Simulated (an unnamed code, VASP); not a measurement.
## Ni (Nickel): VASP beside the unnamed code

Aim: how closely do two programs agree when they are given the same cell, functional and k mesh? The cell is taken from a series of runs on this material, whose earlier steps may have relaxed, scaled, displaced or heated it; both programs get it as it stands.

Program: the unnamed code. Level of theory: plane waves, with VASP 6.6.1 beside it; PBEsol. Results are calculated unless marked as measured.

**1. The structure**

The structure is cubic, space group Fm-3m (No. 225). The conventional cell has a = 3.604 Å, b = 3.604 Å, c = 3.604 Å, α = 90.00°, β = 90.00°, γ = 90.00°. Nearest to Ni lie 12 Ni at 2.55 Å.

**2. The unnamed code: single point, PBEsol, pair 1**

The unnamed code runs on its default PAW (the set named soft_2) files.

With cell and atoms fixed, the geometry can't cause a difference; cores, projectors, grids and the points listed under the comparison can.

Input file input.yaml:

```yaml
crystal:
  lattice:
    - [0.0, 1.80212319, 1.80212319]
    - [1.80212319, 0.0, 1.80212319]
    - [1.80212319, 1.80212319, 0.0]
  atoms:
    - { symbol: Ni, position: [0.0, 0.0, 0.0], spin: 0.3 }
magnetization:
  spin_polarized: true
kpoints:
  mp_grid: { grid: [21, 21, 21] }
hamiltonian:
  xc: pbesol
scf:
  occupations: { method: fermi_dirac, width: 0.1 }
  max_iter: 120
  convergence: { dr2_threshold: 1.0e-08 }
basis:
  ecutwfc: 420.0
output:
  stress: true
```

The run is started by

```
$ dft run input.yaml --threads 1 --pin off --max-ram 2560MiB --backend cpu --events-out ev --progress --plain --runs-dir out
```

Numbers of over 12 decimals in the logs are rounded to 6 here.

The log of the run:

```text
Warning: output.stress: scf.convergence.dr2_threshold = 1e-8 eV is looser than the 1e-10 eV advised for a printed stress (1e-10 eV for each atom of the cell: 1). What an SCF threshold leaves in a stress goes as its square root, and in the free energy as the threshold itself, and one threshold admits the most on a small cell: [figures from the program's tests cut] Set scf.convergence.dr2_threshold to 1e-10 eV or tighter. The threshold is an SCF's pass mark: one that does not reach it within its budget of iterations ends unconverged, or closes short of it on a stop that the run arms, and scf.convergence.dr2_threshold's page says what that costs each kind of run
Engine: dft, aarch64-unknown-linux-gnu
Pseudopotentials: kind: paw
Pseudopotential: Ni, paw, valence charge 18, recommended cutoff 420 eV (normal), Ni.paw
Functional definition: PBEsol
  exchange = pbesol_x
  correlation = pbesol_c
Crystal: 1 atoms, lattice volume = 11.705 Å³
Basis set: ecut = 420 eV, 259 PW (Γ)
Bands: 14, of which v1, the nominal top of the filled ones, is band 9 counted from 1 (8 counted from 0)
Symmetry: 48 space group operations
Space group: Fm-3m (ITA 225), of the structure as read, at distance tolerance 2.3e-5 Å
Magnetic group: BNS 225.116 (UNI 1618), of the structure as read, at distance tolerance 2.3e-5 Å
k-points: 286 of 9261
Non-local potential: Ni, projectors of the file, l = 0: 3, l = 1: 2, l = 2: 3, l = 3: 1
PAW form: soft (Blöchl's): semilocal exchange-correlation on the pseudo side does not see the compensation charge
PAW frozen core: Ni, regenerated for the run's functional, and the local potential with it (the file was generated under x = pbe(κ = 0.804, μ = 0.219515), c = pbe(β = 0.066725))
PAW one-centre angular grid: Ni, 590 points (default); XC on 64 Gauss nodes
Initial density: superposition of atomic densities (chi_scale 0.1, normalization cell)
Starting moments: Σ|m| = 0.3 μB on 1 of 1 site
Initial wavefunctions: pseudopotential atomic-orbital guess
Functional: x = pbesol(κ = 0.804, μ = 0.123457), c = pbesol(β = 0.046)
SCF iter   1: F=—  HF=-5804.391423 eV  |F-HF|=—  |Δ(HF+E_count)|=         —  Δρ=1.40e-1 (↑4.70e-2 ↓1.40e-1)  dr2=6.94e-1  dr2_m=9.07e-1  M=0.807 μB ∫|m|=0.867 μB  β_m=0.30  ethr=3.10e-3  ⟨swp⟩=5.2  Hψ=41837  notcnv=0
Mixer restart at iter 1: flushing history
preconditioner: auto → none  [metal: Δε(μ)=0.000 eV  Ē_g=15.021 eV  σ=0.100 eV  W_gap=0.00  n_scr=0 (ndim 8)  ℏωp=34.3 eV  f_vac=0.000  D(μ)=1.72/eV (n_scr^D=26)]
SCF iter   2: F=—  HF=-5804.154278 eV  |F-HF|=—  |Δ(HF+E_count)|=   2.37e-1  Δρ=8.97e-2 (↑8.97e-2 ↓2.17e-2)  dr2=3.17e-1  dr2_m=3.07e-1  M=0.727 μB ∫|m|=0.789 μB  β_m=0.32  ethr=3.10e-3  ⟨swp⟩=2.7  Hψ=17600  notcnv=0  defer=87
SCF iter   3: F=—  HF=-5804.516644 eV  |F-HF|=—  |Δ(HF+E_count)|=   3.62e-1  Δρ=4.30e-2 (↑3.67e-2 ↓4.30e-2)  dr2=4.25e-3  dr2_m=1.69e-1  M=0.739 μB ∫|m|=0.810 μB  β_m=0.43  ethr=1.76e-3  ⟨swp⟩=2.5  Hψ=15479  notcnv=0  defer=87
SCF iter   4: F=—  HF=-5804.867772 eV  |F-HF|=—  |Δ(HF+E_count)|=   3.51e-1  Δρ=1.24e-2 (↑6.62e-3 ↓1.24e-2)  dr2=2.84e-2  dr2_m=1.28e-3  M=0.677 μB ∫|m|=0.764 μB  β_m=0.71  ethr=2.36e-5  ⟨swp⟩=2.0  Hψ=19444  notcnv=0  defer=107
SCF iter   5: F=—  HF=-5804.904452 eV  |F-HF|=—  |Δ(HF+E_count)|=   3.67e-2  Δρ=7.39e-3 (↑5.16e-3 ↓7.39e-3)  dr2=1.10e-2  dr2_m=1.64e-4  M=0.657 μB ∫|m|=0.747 μB  β_m=0.86  ethr=2.36e-5  ⟨swp⟩=2.0  Hψ=13039  notcnv=0  defer=117
SCF iter   6: F=—  HF=-5804.907209 eV  |F-HF|=—  |Δ(HF+E_count)|=   2.76e-3  Δρ=1.05e-3 (↑1.95e-4 ↓1.05e-3)  dr2=1.01e-4  dr2_m=2.24e-5  M=0.651 μB ∫|m|=0.742 μB  β_m=0.93  ethr=2.36e-5  ⟨swp⟩=2.1  Hψ=13188  notcnv=0  defer=115
SCF iter   7: F=—  HF=-5804.907239 eV  |F-HF|=—  |Δ(HF+E_count)|=   2.99e-5  Δρ=3.96e-4 (↑1.28e-4 ↓3.96e-4)  dr2=1.97e-5  dr2_m=2.11e-6  M=0.651 μB ∫|m|=0.741 μB  β_m=0.96  ethr=5.60e-7  ⟨swp⟩=1.8  Hψ=11986  notcnv=0  defer=115
SCF iter   8: F=—  HF=-5804.907241 eV  |F-HF|=—  |Δ(HF+E_count)|=   1.72e-6  Δρ=2.03e-5 (↑9.09e-6 ↓2.03e-5)  dr2=6.16e-8  dr2_m=5.36e-9  M=0.651 μB ∫|m|=0.741 μB  β_m=0.98  ethr=1.09e-7  ⟨swp⟩=2.2  Hψ=10445  notcnv=0  defer=115
SCF iter   9: F=—  HF=-5804.907241 eV  |F-HF|=—  |Δ(HF+E_count)|=   1.42e-8  Δρ=3.25e-6 (↑2.76e-6 ↓3.25e-6)  dr2=2.36e-9  dr2_m=3.83e-11  M=0.651 μB ∫|m|=0.741 μB  β_m=0.99  ethr=3.42e-10  ⟨swp⟩=2.4  Hψ=13131  notcnv=0  defer=115
SCF iter  10: F=-5804.907241 eV  HF=-5804.907241 eV  |F-HF|=9.19e-11  |Δ(HF+E_count)|=  3.27e-10  Δρ=8.19e-7 (↑4.54e-7 ↓8.19e-7)  dr2=1.20e-10  dr2_m=4.50e-12  M=0.651 μB ∫|m|=0.741 μB  ethr=1.31e-11  ⟨swp⟩=2.3  Hψ=24861  notcnv=0
SCF 1 converged in 10 iterations: F = -5804.907241 eV  dr2 = 1.20e-10
  greatest PAW one-centre occupation: 1.001 electrons in one spin orbital (limit 2), on the Ni atom at site 0 (counted from 0), in its partial waves of l = 1
SCF converged after 10 iterations
Magnetization: 0.6506 μB (9.3253 up, 8.6747 down)
Absolute magnetization: 0.7417 μB (∫|ρ↑−ρ↓|, with the PAW one-centre terms)
Spin contamination: 0.0074 ħ² per cell (⟨S²⟩ above its minimum at these occupations)
Per-site moments (μB) at R_I (Å): [(0.688959, 1.051292)]
Free energy (F): -5804.907241 eV
Harris-Foulkes:  -5804.907241 eV  (|F-HF|=9.19e-11)
Internal energy: -5804.848597 eV  (E = F + TS)
E sigma→0 (E₀):  -5804.877919 eV
Entropy (-TS):   -0.058643 eV (-58.643 meV/atom)
Fermi energy:    16.384897 eV
--- Per-component energies (eV) ---
  E_band       = -312.209957
  E_kinetic    = 280.854587
  E_local      = -3555.503569  (includes V_loc(G=0)·N_el)
  E_nonlocal   = 637.131067
  E_hartree    = 1478.794520
  E_xc         = -83.598682
  E_vxc        = -108.157687  (∫ρ·V_xc dr)
  E_paw        = -1595.307018  (= ΣΔE_a)
  E_vpaw       = -524.124714  (= ΣTr[D̂ρ^β])
  E_aug_tail   = 0.000472  (compensation charges beyond the density's cutoff)
  E_ewald      = -2967.417263
  E_core_change = 0.197289  (= ΣΔE_core)
  E_smearing   = -0.058643  (= −TS)
  E_closure    = 0.000000  (closes the sum)
  Σ components = -5804.907241   (vs F -5804.907241, Δ=0.00e0)
--- Stress (GPa, compression-positive) ---
      -20.240675      -0.000000       0.000000
        0.000000     -20.240675      -0.000000
        0.000000       0.000000     -20.240675
  P = ⅓ Tr σ = -20.2407 GPa (-202.407 kbar)
```

The job ended after 6.4 s (1 thread of Arm Neoverse V2, shared host; peak memory 0.34 GiB).

The run ends at a pressure of -20.24 GPa.

**3. VASP: single point, PBEsol, pair 1**

The same cell, functional, mesh and smearing now go to VASP, with its own data sets.

Lines of VASP's logs that name or quote its potential files are left out.

Input file INCAR:

```
SYSTEM = Ni
PREC = Accurate
ENCUT = 600
EDIFF = 1E-06
NELM = 200
ISMEAR = -1
SIGMA = 0.1
LREAL = .FALSE.
ALGO = Normal
GGA = PS
NBANDS = 12
ISPIN = 2
MAGMOM = 0.69
LASPH = .TRUE.
LMAXMIX = 4
LORBIT = 11
LWAVE = .FALSE.
LCHARG = .FALSE.
ISIF = 2
GGA_COMPAT = .FALSE.
```

Input file POSCAR:

```
Ni
1.0
    0.0000000000      1.8021231900      1.8021231900
    1.8021231900      0.0000000000      1.8021231900
    1.8021231900      1.8021231900      0.0000000000
Ni
1
Direct
    0.0000000000      0.0000000000      0.0000000000
```

Input file KPOINTS:

```
Automatic mesh
0
Gamma
21 21 21
0 0 0
```

PAW data sets: Ni (PBE family, release 64).

The run is started by

```
$ mpirun -np 1 vasp_std
```

The log of the run:

```text
[banner, memory and clock lines left out]
running    1 mpi-ranks, on    1 nodes
 distrk:  each k-point on    1 cores,    1 groups
 distr:  one band on    1 cores,    1 groups

 POSCAR found type information on POSCAR Ni
 POSCAR found :  1 types and       1 ions
|                                                                             |
|               ----> ADVICE to this user running VASP <----                  |
|                                                                             |
|     You enforced a specific xc type in the INCAR file but a different       |
|     [... a line on the potential file left out ...]
|     I HOPE YOU KNOW WHAT YOU ARE DOING!                                     |
|                                                                             |

 LDA part: xc-table for (Slater+PW92), standard interpolation
 POSCAR, INCAR and KPOINTS ok, starting setup
 FFT: planning ... GRIDC
 FFT: planning ... GRID_SOFT
 FFT: planning ... GRID
 WAVECAR not read
 entering main loop
       N       E                     dE             d eps       ncg     rms          rms(c)
DAV:   1     0.332193720984E+02    0.33219E+02   -0.50416E+03 14148   0.117E+03
DAV:   2    -0.598627999729E+01   -0.39206E+02   -0.36844E+02 14424   0.181E+02
DAV:   3    -0.727244525077E+01   -0.12862E+01   -0.12727E+01 16044   0.361E+01
DAV:   4    -0.728316381869E+01   -0.10719E-01   -0.10716E-01 15604   0.299E+00
DAV:   5    -0.728337870804E+01   -0.21489E-03   -0.21489E-03 16528   0.411E-01    0.100E+01
DAV:   6    -0.659019829536E+01    0.69318E+00   -0.19356E+01 17284   0.569E+01    0.709E+00
DAV:   7    -0.608733071198E+01    0.50287E+00   -0.37840E+00 17192   0.231E+01    0.163E+00
DAV:   8    -0.607432480989E+01    0.13006E-01   -0.17682E-02 18720   0.111E+00    0.852E-01
DAV:   9    -0.607135583703E+01    0.29690E-02   -0.23685E-03 21088   0.357E-01    0.259E-01
DAV:  10    -0.607056568982E+01    0.79015E-03   -0.79174E-04 21480   0.188E-01    0.540E-02
DAV:  11    -0.607052837253E+01    0.37317E-04   -0.13539E-04 18548   0.105E-01    0.312E-02
DAV:  12    -0.607052904033E+01   -0.66780E-06   -0.24889E-06 11888   0.166E-02
   1 F= -.60705290E+01 E0= -.60408367E+01  d E =-.593846E-01  mag=     0.6343
```

From OUTCAR (step 3):

```text
ion  position               nearest neighbor table
   1  0.000  0.000  0.000-

  LATTYP: Found a face centered cubic cell.
 ALAT       =     3.6042463800

 Subroutine GETGRP returns: Found 48 space group operations
 (whereof 48 operations were pure point group operations)

The static configuration has the point symmetry O_h .

 Found    286 irreducible k-points:

   k-points           NKPTS =    286   k-points in BZ     NKDIM =    286   number of bands    NBANDS=     12

   dimension x,y,z NGX =    20 NGY =   20 NGZ =   20
   dimension x,y,z NGXF=    40 NGYF=   40 NGZF=   40

   ENCUT  =  600.0 eV  44.10 Ry    6.64 a.u.   5.09  5.09  5.09*2*pi/ulx,y,z

   NELECT =      10.0000    total number of electrons

 k-points in reciprocal lattice and weights: Automatic mesh
   0.00000000  0.00000000  0.00000000       0.000
   0.04761905  0.00000000  0.00000000       0.001
   0.09523810  0.00000000  0.00000000       0.001
   0.14285714  0.00000000  0.00000000       0.001
   0.19047619  0.00000000  0.00000000       0.001
   0.23809524  0.00000000  0.00000000       0.001
   0.28571429  0.00000000  0.00000000       0.001
   0.33333333  0.00000000  0.00000000       0.001
   0.38095238  0.00000000  0.00000000       0.001
[...]
-0.28571429  0.47619048  0.19047619       0.003
  -0.28571429  0.47619048  0.23809524       0.003

 average (electrostatic) potential at core
       1 -82.7734

 E-fermi :   8.1876

 spin component 1
 k-point     1 :       0.0000    0.0000    0.0000
  band No.  band energies     occupation
    ...
      2       5.9515      1.00000
      3       5.9515      1.00000
      4       5.9515      1.00000
      5       6.9927      0.99999
      6       6.9927      0.99999
      7      31.2694      0.00000
      8      34.5395      0.00000
      9      34.5395      0.00000
     10      34.5395      0.00000
     11      37.2618      0.00000
    ...

 k-point     2 :       0.0476    0.0000    0.0000
  band No.  band energies     occupation
    ...
      2       5.9310      1.00000
      3       5.9695      1.00000
      4       5.9695      1.00000
      5       6.9850      0.99999
      6       6.9850      0.99999
      7      30.9611      0.00000
      8      33.3247      0.00000
      9      34.2992      0.00000
     10      34.2992      0.00000
     11      37.6095      0.00000
    ...

 k-point     3 :       0.0952    0.0000    0.0000
  band No.  band energies     occupation
    ...
      2       5.8738      1.00000
      3       6.0190      1.00000
      4       6.0190      1.00000
      5       6.9668      1.00000
      6       6.9668      1.00000
      7      29.4830      0.00000
      8      32.3279      0.00000
      9      33.7987      0.00000
     10      33.7987      0.00000
     11      38.3954      0.00000
    ...

 k-point     4 :       0.1429    0.0000    0.0000
  band No.  band energies     occupation
    ...
      2       5.7930      1.00000
      3       6.0843      1.00000
      4       6.0843      1.00000
      5       6.9526      1.00000
      6       6.9526      1.00000
      7      27.1912      0.00000
      8      32.0045      0.00000
      9      33.2716      0.00000
     10      33.2716      0.00000
     11      38.6185      0.00000
    ...

 k-point     5 :       0.1905    0.0000    0.0000
  band No.  band energies     occupation
    ...
      2       5.7113      1.00000
      3       6.1390      1.00000
      4       6.1390      1.00000
      5       6.9669      1.00000
      6       6.9669      1.00000
      7      24.7840      0.00000
      8      31.7317      0.00000
      9      32.7994      0.00000
     10      32.7994      0.00000
     11      38.6256      0.00000
    ...

 k-point     6 :       0.2381    0.0000    0.0000
  band No.  band energies     occupation
    ...
      2       5.6648      1.00000
      3       6.1566      1.00000
      4       6.1566      1.00000
      5       7.0325      0.99999
      6       7.0325      0.99999
      7      22.4268      0.00000
      8      31.3805      0.00000
      9      32.4051      0.00000
     10      32.4051      0.00000
     11      38.1152      0.00000
    ...

  Total       -1.4710749     -1.4710749     -1.4710749     -0.0000000     -0.0000000      0.0000000
  in kB     -201.3547762   -201.3547762   -201.3547762     -0.0000000     -0.0000000      0.0000000
  external PRESSURE =    -201.3547762 kB  Pullay stress =       0.0000000 kB

  energy-cutoff  :      600.00
  volume of cell :       11.71
      direct lattice vectors                 reciprocal lattice vectors
     0.000000000  1.802123190  1.802123190    -0.277450511  0.277450511  0.277450511
     1.802123190  0.000000000  1.802123190     0.277450511 -0.277450511  0.277450511
     1.802123190  1.802123190  0.000000000     0.277450511  0.277450511 -0.277450511

 POSITION                                       TOTAL-FORCE (eV/Angst)
 -----------------------------------------------------------------------------------
      0.00000      0.00000      0.00000         0.000000     -0.000000      0.000000
 -----------------------------------------------------------------------------------
    total drift:                                0.000000      0.000000      0.000000

  FREE ENERGIE OF THE ION-ELECTRON SYSTEM (eV)
  ---------------------------------------------------
  free  energy   TOTEN  =        -6.0705290403 eV

  energy  without entropy=       -6.0111443997  energy(sigma->0) =       -6.04083672

 total charge
# of ion       s       p       d       tot
------------------------------------------
    1        0.470   0.441   8.280   9.191

 magnetization (x)
# of ion       s       p       d       tot
------------------------------------------
    1       -0.006  -0.022   0.679   0.650

[... 6 further parts left out ...]
```

The cell holds one magnetic atom, so no antiferromagnetic order fits into it.

**4. Differences**

Known differences besides the potentials themselves: VASP starts from the moments at which the unnamed code ended; the data sets hold 18 valence electrons in the unnamed code (on its default PAW (the set named soft_2) files) and 10 in VASP; the cutoff is 420 eV in the unnamed code and 600 eV in VASP; the unnamed code makes its cores anew for this functional, VASP keeps those of its PBE data sets; site moments are counted in spheres of each program's own size. Total energies have different zeros and are not compared.

Both answers:

| quantity | unnamed code | VASP | difference |
| --- | --- | --- | --- |
| pressure (GPa) | -20.24 | -20.14 | -0.11 |
| total moment (μB) | 0.65 | 0.63 | +0.02 |
| moment on Ni1 (μB) | 0.69 | 0.65 | +0.04 |

**5. The unnamed code: single point, PBEsol, pair 2**

A single point takes one fixed geometry, so differences don't come from the geometry; what else differs is listed under the comparison. The cell compared in this pair holds 12.58 Å³, against 11.71 Å³ for the pair before.

The cell is taken from a series of runs on this material, whose earlier steps may have relaxed, scaled, displaced or heated it; both programs get it as it stands.

input.yaml, the sections that differ from step 2:

```yaml
crystal:
  lattice:
    - [0.0, 1.84596089, 1.84596089]
    - [1.84596089, 0.0, 1.84596089]
    - [1.84596089, 1.84596089, 0.0]
  atoms:
    - { symbol: Ni, position: [0.0, 0.0, 0.0], spin: 1.0 }
# magnetization, kpoints, hamiltonian, scf, basis, output: as in step 2
```

The run is started by

```
$ dft run input.yaml --threads 1 --pin off --max-ram 2560MiB --backend cpu --events-out ev --progress --plain --runs-dir out
```

The log of the run:

```text
[...]
Crystal: 1 atoms, lattice volume = 12.580 Å³
Basis set: ecut = 420 eV, 259 PW (Γ)
Bands: 14, of which v1, the nominal top of the filled ones, is band 9 counted from 1 (8 counted from 0)
Symmetry: 48 space group operations
[...]
k-points: 286 of 9261
[...]
Internal energy: -5804.713269 eV  (E = F + TS)
E sigma→0 (E₀):  -5804.744529 eV
Entropy (-TS):   -0.062521 eV (-62.521 meV/atom)
Fermi energy:    14.919105 eV
[...]
--- Stress (GPa, compression-positive) ---
      -27.259866       0.000000      -0.000000
        0.000000     -27.259866      -0.000000
       -0.000000      -0.000000     -27.259866
  P = ⅓ Tr σ = -27.2599 GPa (-272.599 kbar)
[key lines of the parts left out:]
SCF converged after 11 iterations
Magnetization: 0.6764 μB (9.3382 up, 8.6618 down)
Free energy (F): -5804.775790 eV
```

Elapsed: 7.2 s, on 1 thread of Arm Neoverse V2, shared host; peak memory 0.35 GiB.

The run ends at a pressure of -27.26 GPa.

(Continued in part 2 of 2.)

[Lines on the potential files, build, host, timing and source positions are cut from VASP's logs without a mark.]

[Logs are printed without paths, hosts, clocks, repeated set-up lines and the standing remarks that a program may print on its own settings, such as how far it seeks lower states.]

[Hosts, paths, dates, database ids (printed as entryN), source tags and the programs' standing remarks are cut or masked in the printed files.]

[VASP runs that did not converge can be left out without a line of their own.]
